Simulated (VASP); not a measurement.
# Fe (Im-3m) in VASP: notebook

The runs below take Fe through single point, relaxation of cell and atoms, with RPBE.

Program: VASP 6.6.1. These are calculated values, not measurements. Logs are shortened: lines on timing, memory, paths and dates and some standing lists are left out, and cuts for length are marked.

**1. The crystal as given**

It takes space group Im-3m (No. 229, cubic). The conventional cell has a = 2.864 Å, b = 2.864 Å, c = 2.864 Å, α = 90.00°, β = 90.00°, γ = 90.00°. Around Fe (site symmetry m-3m) lie 8 Fe at 2.48 Å.

**2. Single point, RPBE, collinear spin, typed start**

INCAR reads:

```
PREC = Accurate
ENCUT = 520
EDIFF = 1E-7
ISMEAR = -1
SIGMA = 0.05
LREAL = F
LASPH = T
NELM = 150
ALGO = Normal
ISIF = 2
LWAVE = F
LCHARG = F
ISPIN = 2
MAGMOM = 3
LORBIT = 11
LMAXMIX = 4
GGA = RP
NBANDS = 14
```

KPOINTS reads:

```
regular mesh
0
Gamma
  16 16 16
```

POSCAR reads:

```
Fe
1.0
   -1.4321628399      1.4321628399      1.4321628399
    1.4321628399     -1.4321628399      1.4321628399
    1.4321628399      1.4321628399     -1.4321628399
Fe
1
Direct
    0.0000000000      0.0000000000      0.0000000000
```

Potentials or basis: VASP PAW PBE potentials, release 64 (Fe).

Run with:

```
$ cat potpaw_PBE.64/Fe/POTCAR > POTCAR
$ mpirun -np 1 vasp_std > vasp.out
```

OUTCAR:

```text
PREC = Accurate
   ENCUT = 520
   EDIFF = 1E-7
   ISMEAR = -1
   LREAL = F
   LASPH = T
   NELM = 150
   ISIF = 2
   ISPIN = 2
   LORBIT = 11
   GGA = RP

 ion  position               nearest neighbor table
   1  0.000  0.000  0.000-

  LATTYP: Found a body centered cubic cell.
 ALAT       =     2.8643256798

  Lattice vectors:

 A1 = (  -1.4321628399,   1.4321628399,   1.4321628399)
 A2 = (   1.4321628399,  -1.4321628399,   1.4321628399)
 A3 = (   1.4321628399,   1.4321628399,  -1.4321628399)

Analysis of symmetry for initial positions (statically):
=====================================================================
 Subroutine PRICEL returns:
 Original cell was already a primitive cell.

 Routine SETGRP: Setting up the symmetry group for a
 body centered cubic supercell.

 Subroutine GETGRP returns: Found 48 space group operations
 (whereof 48 operations were pure point group operations)
 out of a pool of 48 trial point group operations.

The static configuration has the point symmetry O_h .

Analysis of symmetry for dynamics (positions and initial velocities):
=====================================================================
 Subroutine PRICEL returns:
 Original cell was already a primitive cell.

 Routine SETGRP: Setting up the symmetry group for a
 body centered cubic supercell.

 Subroutine GETGRP returns: Found 48 space group operations
 (whereof 48 operations were pure point group operations)
 out of a pool of 48 trial point group operations.

The dynamic configuration has the point symmetry O_h .

Analysis of structural, dynamic, and magnetic symmetry:
=====================================================================
 Subroutine PRICEL returns:
 Original cell was already a primitive cell.

 Routine SETGRP: Setting up the symmetry group for a
 body centered cubic supercell.

 Subroutine GETGRP returns: Found 48 space group operations
 (whereof 48 operations were pure point group operations)
 out of a pool of 48 trial point group operations.

The overall configuration has the point symmetry O_h .

 Subroutine INISYM returns: Found 48 space group operations
 (whereof 48 operations are pure point group operations),
 and found     1 'primitive' translations

----------------------------------------------------------------------------------------

                                     Primitive cell

  volume of cell :      11.7500

  direct lattice vectors                    reciprocal lattice vectors
    -1.432162840  1.432162840  1.432162840     0.000000000  0.349122311  0.349122311
     1.432162840 -1.432162840  1.432162840     0.349122311  0.000000000  0.349122311
     1.432162840  1.432162840 -1.432162840     0.349122311  0.349122311  0.000000000

  length of vectors
     2.480578803  2.480578803  2.480578803     0.493733507  0.493733507  0.493733507

  position of ions in fractional coordinates (direct lattice)
     0.000000000  0.000000000  0.000000000

  ion indices of the primitive-cell ions
   primitive index   ion index
                 1           1

----------------------------------------------------------------------------------------

 KPOINTS: regular mesh

Automatic generation of k-mesh.
 Grid dimensions read from file:
 generate k-points for:   16   16   16

 Generating k-lattice:

  Cartesian coordinates                     Fractional coordinates (reciprocal lattice)
     0.000000000  0.021820144  0.021820144     0.062500000  0.000000000  0.000000000
     0.021820144  0.000000000  0.021820144     0.000000000  0.062500000  0.000000000
     0.021820144  0.021820144  0.000000000     0.000000000  0.000000000  0.062500000

  Length of vectors
     0.030858344  0.030858344  0.030858344

  Shift w.r.t. Gamma in fractional coordinates (k-lattice)
     0.000000000  0.000000000  0.000000000

 Subroutine IBZKPT returns following result:
 ===========================================

 Found    145 irreducible k-points:

 Following reciprocal coordinates:
            Coordinates               Weight
  0.000000  0.000000  0.000000      1.000000
  0.062500  0.000000  0.000000     12.000000
  0.125000  0.000000  0.000000     12.000000
  0.187500  0.000000  0.000000     12.000000
  0.250000  0.000000  0.000000     12.000000
  0.312500  0.000000  0.000000     12.000000
[... 16 lines left out ...]
  0.187500  0.187500  0.000000     24.000000
  0.250000  0.187500  0.000000     48.000000
 [... further k-points ...]
   k-points           NKPTS =    145   k-points in BZ     NKDIM =    145   number of bands    NBANDS=     14
   number of dos      NEDOS =    301   number of ions     NIONS =      1
   total plane-waves  NPLWV =   5832
   dimension x,y,z NGX =    18 NGY =   18 NGZ =   18
   dimension x,y,z NGXF=    36 NGYF=   36 NGZF=   36
   ions per type =               1
   NGX,Y,Z   is equivalent  to a cutoff of  12.06, 12.06, 12.06 a.u.
   NGXF,Y,Z  is equivalent  to a cutoff of  24.13, 24.13, 24.13 a.u.
 SYSTEM =  unknown system
   PREC   = accura    normal or accurate (medium, high low for compatibility)
   ISTART =      0    job   : 0-new  1-cont  2-samecut
   ICHARG =      2    charge: 1-file 2-atom 10-const
   ISPIN  =      2    spin polarized calculation?
   LNONCOLLINEAR =      F non collinear calculations
   LSORBIT =      F    spin-orbit coupling
   LASPH  =      T    aspherical Exc in radial PAW
   ENCUT  =  520.0 eV  38.22 Ry    6.18 a.u.   4.61  4.61  4.61*2*pi/ulx,y,z
   NELM   =    150;   NELMIN=  2; NELMDL= -5     # of ELM steps
   EDIFF  = 0.1E-06   stopping-criterion for ELM
   LREAL  =      F    real-space projection
   EDIFFG = 0.1E-05   stopping-criterion for IOM
   NSW    =      0    number of steps for IOM
   IBRION =     -1    ionic relax: 0-MD 1-quasi-New 2-CG
   NFREE  =      0    steps in history (QN), initial steepest desc. (CG)
   ISIF   =      2    stress and relaxation
   ISYM   =      2    0-nonsym 1-usesym 2-fastsym
   POTIM  = 0.5000    time-step for ionic-motion
   TEBEG  =    0.0;   TEEND  =   0.0 temperature during run
   PSTRESS=    0.0 pullay stress
   NELECT =       8.0000    total number of electrons
   NUPDOWN=      -1.0000    fix difference up-down
   EMIN   =  10.00;   EMAX   =-10.00  energy-range for DOS
   EFERMI =   0.00;   METHOD = LEGACY
   ISMEAR =    -1;   SIGMA  =   0.05  broadening in eV -4-tet -1-fermi 0-gaus
   EFERMI_NEDOS =   21; number of points for ismear=-14 and -15
   IALGO  =     38    algorithm
   IMIX   =      4    mixing-type and parameters
     AMIX     =   0.40;   BMIX     =  1.00
     AMIX_MAG =   1.60;   BMIX_MAG =  1.00
  volume/ion in A,a.u.               =      11.75        79.29
  Fermi-wavevector in a.u.,A,eV,Ry     =   1.440210  2.721602 28.221262  2.074204
  Thomas-Fermi vector in A             =   2.558979
   LORBIT       =     11    0 simple, 1 ext, 2 COOP (PROOUT), +10 PAW based schemes
   GGA     = RP    functional components
   LHFCALC =     F    Hartree Fock is set to
   AEXX    =    0.0000 exact exchange contribution
   IVDW    =     0    specifies the selected vdW correction
   LEPSILON=     F    determine dielectric tensor
   LRPA    =     F    only Hartree local field effects (RPA)
 spin polarized calculation
  energy-cutoff  :      520.00
  volume of cell :       11.75
 maximum number of plane-waves:       328
   NGX =  9   NGY =  9   NGZ =  9

 number of electron       7.9999999 magnetization       2.2795504

 Free energy of the ion-electron system (eV)
  ---------------------------------------------------
  ext. energy  EPLUGINS =         0.00000000
  ---------------------------------------------------
  free energy    TOTEN  =        -7.76231371 eV

  energy without entropy =       -7.75429180  energy(sigma->0) =       -7.75830275

 E-fermi :   5.5745     XC(G=0): -12.8325

 val. band max:        5.5625622056   @ k =  -0.4375   0.4375   0.3125
 cond. band min:       5.5750584603   @ k =   0.4375   0.0000   0.0000
 fundamental gap:      0.0124962548
 Fermi energy:         5.5744989165

 spin component 1

 k-point     1 :       0.0000    0.0000    0.0000
  band No.  band energies     occupation
      1      -2.5912      1.00000
      2       3.3351      1.00000
      3       3.3351      1.00000
      4       3.3351      1.00000
      5       4.4809      1.00000
      6       4.4809      1.00000
      7      30.3011      0.00000
      8      30.3011      0.00000
      9      30.3011      0.00000
     10      35.1804      0.00000
     11      35.1804      0.00000
     12      37.3304      0.00000
     13      37.3304      0.00000
     14      37.3304      0.00000

 k-point     2 :       0.0625    0.0000    0.0000
  band No.  band energies     occupation
      1      -2.4335      1.00000
      2       3.2937      1.00000
      3       3.3323      1.00000
      4       3.4175      1.00000
      5       4.4399      1.00000
      6       4.4843      1.00000
      7      29.2154      0.00000
      8      30.0533      0.00000
      9      30.1688      0.00000
     10      34.5107      0.00000
     11      35.2030      0.00000
     12      35.2341      0.00000
     13      36.0658      0.00000
     14      37.7712      0.00000
[... 343 lines left out ...]
      1       0.7710      1.00000
      2       2.6420      1.00000
      3       2.8640      1.00000
      4       4.2618      1.00000
      5       4.7162      1.00000
      6       5.6036      0.35835
      7      19.9159      0.00000
      8      20.7870      0.00000
      9      26.4269      0.00000
     10      30.9692      0.00000
     11      34.4365      0.00000
     12      38.1919      0.00000
     13      40.9580      0.00000
     14      43.9535      0.00000

 k-point    24 :       0.2500    0.1875    0.0000
  band No.  band energies     occupation
      1       1.3210      1.00000
      2       2.4884      1.00000
      3       2.9772      1.00000
      4       4.3561      1.00000
      5       4.7941      1.00000
      6       6.5286      0.00000
      7      17.4949      0.00000
      8      19.5576      0.00000
      9      25.4915      0.00000
     10      31.1122      0.00000
     11      34.8599      0.00000
     12      38.8386      0.00000
     13      42.6462      0.00000
     14      44.9301      0.00000

 [... further k-points ...]

 spin component 2

 k-point     1 :       0.0000    0.0000    0.0000
  band No.  band energies     occupation
      1      -2.4839      1.00000
      2       5.3952      0.97301
      3       5.3954      0.97294
      4       5.3954      0.97293
      5       7.3831      0.00000
      6       7.3833      0.00000
      7      29.9368      0.00000
      8      29.9368      0.00000
      9      29.9368      0.00000
     10      35.2729      0.00000
     11      35.2729      0.00000
     12      37.9488      0.00000
     13      37.9488      0.00000
     14      37.9488      0.00000

 k-point     2 :       0.0625    0.0000    0.0000
  band No.  band energies     occupation
      1      -2.3256      1.00000
      2       5.3440      0.99014
      3       5.3859      0.97753
      4       5.4859      0.85463
      5       7.3272      0.00000
      6       7.3869      0.00000
      7      29.0318      0.00000
      8      29.7446      0.00000
      9      29.8732      0.00000
     10      34.7497      0.00000
     11      35.7729      0.00000
     12      36.0531      0.00000
     13      36.4170      0.00000
     14      38.3311      0.00000
[... 343 lines left out ...]
      1       1.1527      1.00000
      2       4.5385      1.00000
      3       4.6591      1.00000
      4       6.9215      0.00000
      5       7.5018      0.00000
      6       7.8211      0.00000
      7      20.5547      0.00000
      8      21.3723      0.00000
      9      26.9446      0.00000
     10      30.9891      0.00000
     11      34.7558      0.00000
     12      38.5147      0.00000
     13      41.4070      0.00000
     14      44.2309      0.00000

 k-point    24 :       0.2500    0.1875    0.0000
  band No.  band energies     occupation
      1       2.0547      1.00000
      2       4.3190      1.00000
      3       4.5987      1.00000
      4       6.9954      0.00000
      5       7.6130      0.00000
      6       8.5303      0.00000
      7      18.2878      0.00000
      8      20.1712      0.00000
      9      25.9674      0.00000
     10      31.1927      0.00000
     11      35.1287      0.00000
     12      39.2045      0.00000
     13      42.9264      0.00000
     14      45.5164      0.00000

 [... further k-points ...]
[... 5 lines left out ...]
  --------------------------------------------------------------------------------------
  -------------------------------------------------------------------------------------
  Total       -0.0015537     -0.0015537     -0.0015537      0.0000000      0.0000000      0.0000000
  in kB       -0.2118508     -0.2118508     -0.2118508      0.0000000      0.0000000      0.0000000
  external PRESSURE =      -0.2118508 kB  Pullay stress =       0.0000000 kB

 VOLUME and BASIS-vectors are now :
 -----------------------------------------------------------------------------
  energy-cutoff  :      520.00
  volume of cell :       11.75
      direct lattice vectors                 reciprocal lattice vectors
    -1.432162840  1.432162840  1.432162840     0.000000000  0.349122311  0.349122311
     1.432162840 -1.432162840  1.432162840     0.349122311  0.000000000  0.349122311
     1.432162840  1.432162840 -1.432162840     0.349122311  0.349122311  0.000000000

 POSITION                                       TOTAL-FORCE (eV/Angst)
 -----------------------------------------------------------------------------------
      0.00000      0.00000      0.00000        -0.000000      0.000000     -0.000000
 -----------------------------------------------------------------------------------
    total drift:                                0.000000      0.000000      0.000000

  FREE ENERGIE OF THE ION-ELECTRON SYSTEM (eV)
  ---------------------------------------------------
  free  energy   TOTEN  =        -7.7623137060 eV

  energy  without entropy=       -7.7542917962  energy(sigma->0) =       -7.75830275

 total charge

# of ion       s       p       d       tot
------------------------------------------
    1        0.472   0.512   6.211   7.195

 magnetization (x)

# of ion       s       p       d       tot
------------------------------------------
    1       -0.016  -0.061   2.364   2.287
```

It took 27 s on 1 thread of Intel Xeon 6975P-C (Granite Rapids), shared host; peak memory 0.15 GiB.

Results:

- Free energy: -7.7623 eV
- Pressure: 0.0 GPa
- Band gap on the k mesh: none (metal or under the smearing width)
- Net moment: 2.28 μB per cell
- Site moments: Fe +2.29 μB
- Valence electrons inside the program's atomic spheres: Fe 7.20

Levels at points of the mesh, in eV from the Fermi level:
Spin up:
| k point | band 3 | band 4 | band 5 | band 6 | band 7 | band 8 |
| --- | --- | --- | --- | --- | --- | --- |
| (0.00, 0.00, 0.00) | -2.24 | -2.24 | -1.09 | -1.09 | 24.73 | 24.73 |
| (0.50, 0.00, 0.00) | -1.03 | -0.92 | 0.30 | 0.59 | 7.10 | 18.14 |
| (0.50, 0.50, 0.50) | 0.04 | 0.04 | 0.04 | 9.78 | 9.78 | 9.78 |
Spin down:
| k point | band 1 | band 2 | band 3 | band 4 | band 5 | band 6 | band 7 |
| --- | --- | --- | --- | --- | --- | --- | --- |
| (0.00, 0.00, 0.00) | -8.06 | -0.18 | -0.18 | -0.18 | 1.81 | 1.81 | 24.36 |
| (0.50, 0.00, 0.00) | -3.37 | -1.42 | 0.62 | 1.66 | 2.05 | 2.69 | 8.52 |
| (0.50, 0.50, 0.50) | -2.72 | -2.72 | 2.40 | 2.40 | 2.40 | 10.00 | 10.00 |

Caveat: the PAW data sets were made with another functional, which shifts forces and pressure a little.

**3. Relaxation of cell and atoms, RPBE, collinear spin, typed start**

INCAR reads:

```
SYSTEM = Fe
  PREC = Accurate
  ENCUT = 600
  EDIFF = 1E-6
  ISMEAR = -1
  SIGMA = 0.05
  LREAL = .FALSE.
  LASPH = .TRUE.
  NELM = 150
  ALGO = Normal
  ISIF = 3
  LWAVE = .FALSE.
  LCHARG = .FALSE.
  ISPIN = 2
  MAGMOM = 3
  LORBIT = 11
  LMAXMIX = 4
  GGA = RP
  IBRION = 2
  NSW = 80
  EDIFFG = -0.01
```

KPOINTS reads:

```
regular mesh
0
G
  16 16 16
  0 0 0
```

POSCAR reads:

```
Fe
1.0
   -1.4327000000      1.4327000000      1.4327000000
    1.4327000000     -1.4327000000      1.4327000000
    1.4327000000      1.4327000000     -1.4327000000
Fe
1
Direct
    0.0000000000      0.0000000000      0.0000000000
```

Potentials or basis: VASP PAW PBE potentials, release 64 (Fe).

Run with:

```
$ cat potpaw_PBE.64/Fe/POTCAR > POTCAR
$ mpirun -np 1 vasp_std > vasp.out
```

Run time: 31 s. Hardware: 1 thread of Intel Xeon 6975P-C (Granite Rapids), shared host; peak memory 0.16 GiB.

It converged, with:

```
Free energy                                           : -7.7618 eV
Relaxed volume                                        : 11.74 Å³/atom
Relaxed cell                                          : a = 2.480 Å, b = 2.480 Å, c = 2.480 Å, α = 109.47°, β = 109.47°, γ = 109.47°
Space group after relaxing (to 0.05 Å)                : Im-3m (No. 229)
Energy gained by relaxing                             : 0.0 meV/atom
Ionic steps                                           : 3
Pressure after relaxing                               : 0.1 GPa
Band gap on the k mesh                                : none (metal or under the smearing width)
Net moment                                            : 2.28 μB per cell
Site moments                                          : Fe +2.29 μB
Valence electrons inside the program's atomic spheres : Fe 7.20
```

Final structure:
```cif
data_structure
_symmetry_space_group_name_H-M 'P 1'
_symmetry_Int_Tables_number 1
_cell_length_a 2.4800
_cell_length_b 2.4800
_cell_length_c 2.4800
_cell_angle_alpha 109.471
_cell_angle_beta 109.471
_cell_angle_gamma 109.471
_cell_volume 11.74
loop_
_atom_site_label
_atom_site_type_symbol
_atom_site_fract_x
_atom_site_fract_y
_atom_site_fract_z
_atom_site_occupancy
Fe1 Fe 0.00000 0.00000 0.00000 1
```

Levels at points of the mesh, in eV from the Fermi level:
Spin up:
```
           k point  band 1  band 2  band 3  band 4  band 5  band 6  band 7  band 8  band 9  band 10
(0.00, 0.00, 0.00)   -8.17   -2.24   -2.24   -2.24   -1.09   -1.09   24.73   24.73   24.73    29.62
(0.50, 0.00, 0.00)   -4.72   -3.26   -1.03   -0.92    0.30    0.59    7.10   18.14   19.81    23.04
(0.50, 0.50, 0.50)   -4.64   -4.64    0.05    0.05    0.05    9.79    9.79    9.79   15.32    15.32
```
Spin down:
```tsv
k point	band 1	band 2	band 3	band 4	band 5	band 6	band 7	band 8
(0.00, 0.00, 0.00)	-8.06	-0.18	-0.18	-0.18	1.81	1.81	24.37	24.37
(0.50, 0.00, 0.00)	-3.38	-1.42	0.62	1.66	2.05	2.69	8.53	18.10
(0.50, 0.50, 0.50)	-2.73	-2.73	2.40	2.40	2.40	10.00	10.00	10.00
```

Caveat: the PAW data sets were made with another functional, which shifts forces and pressure a little.
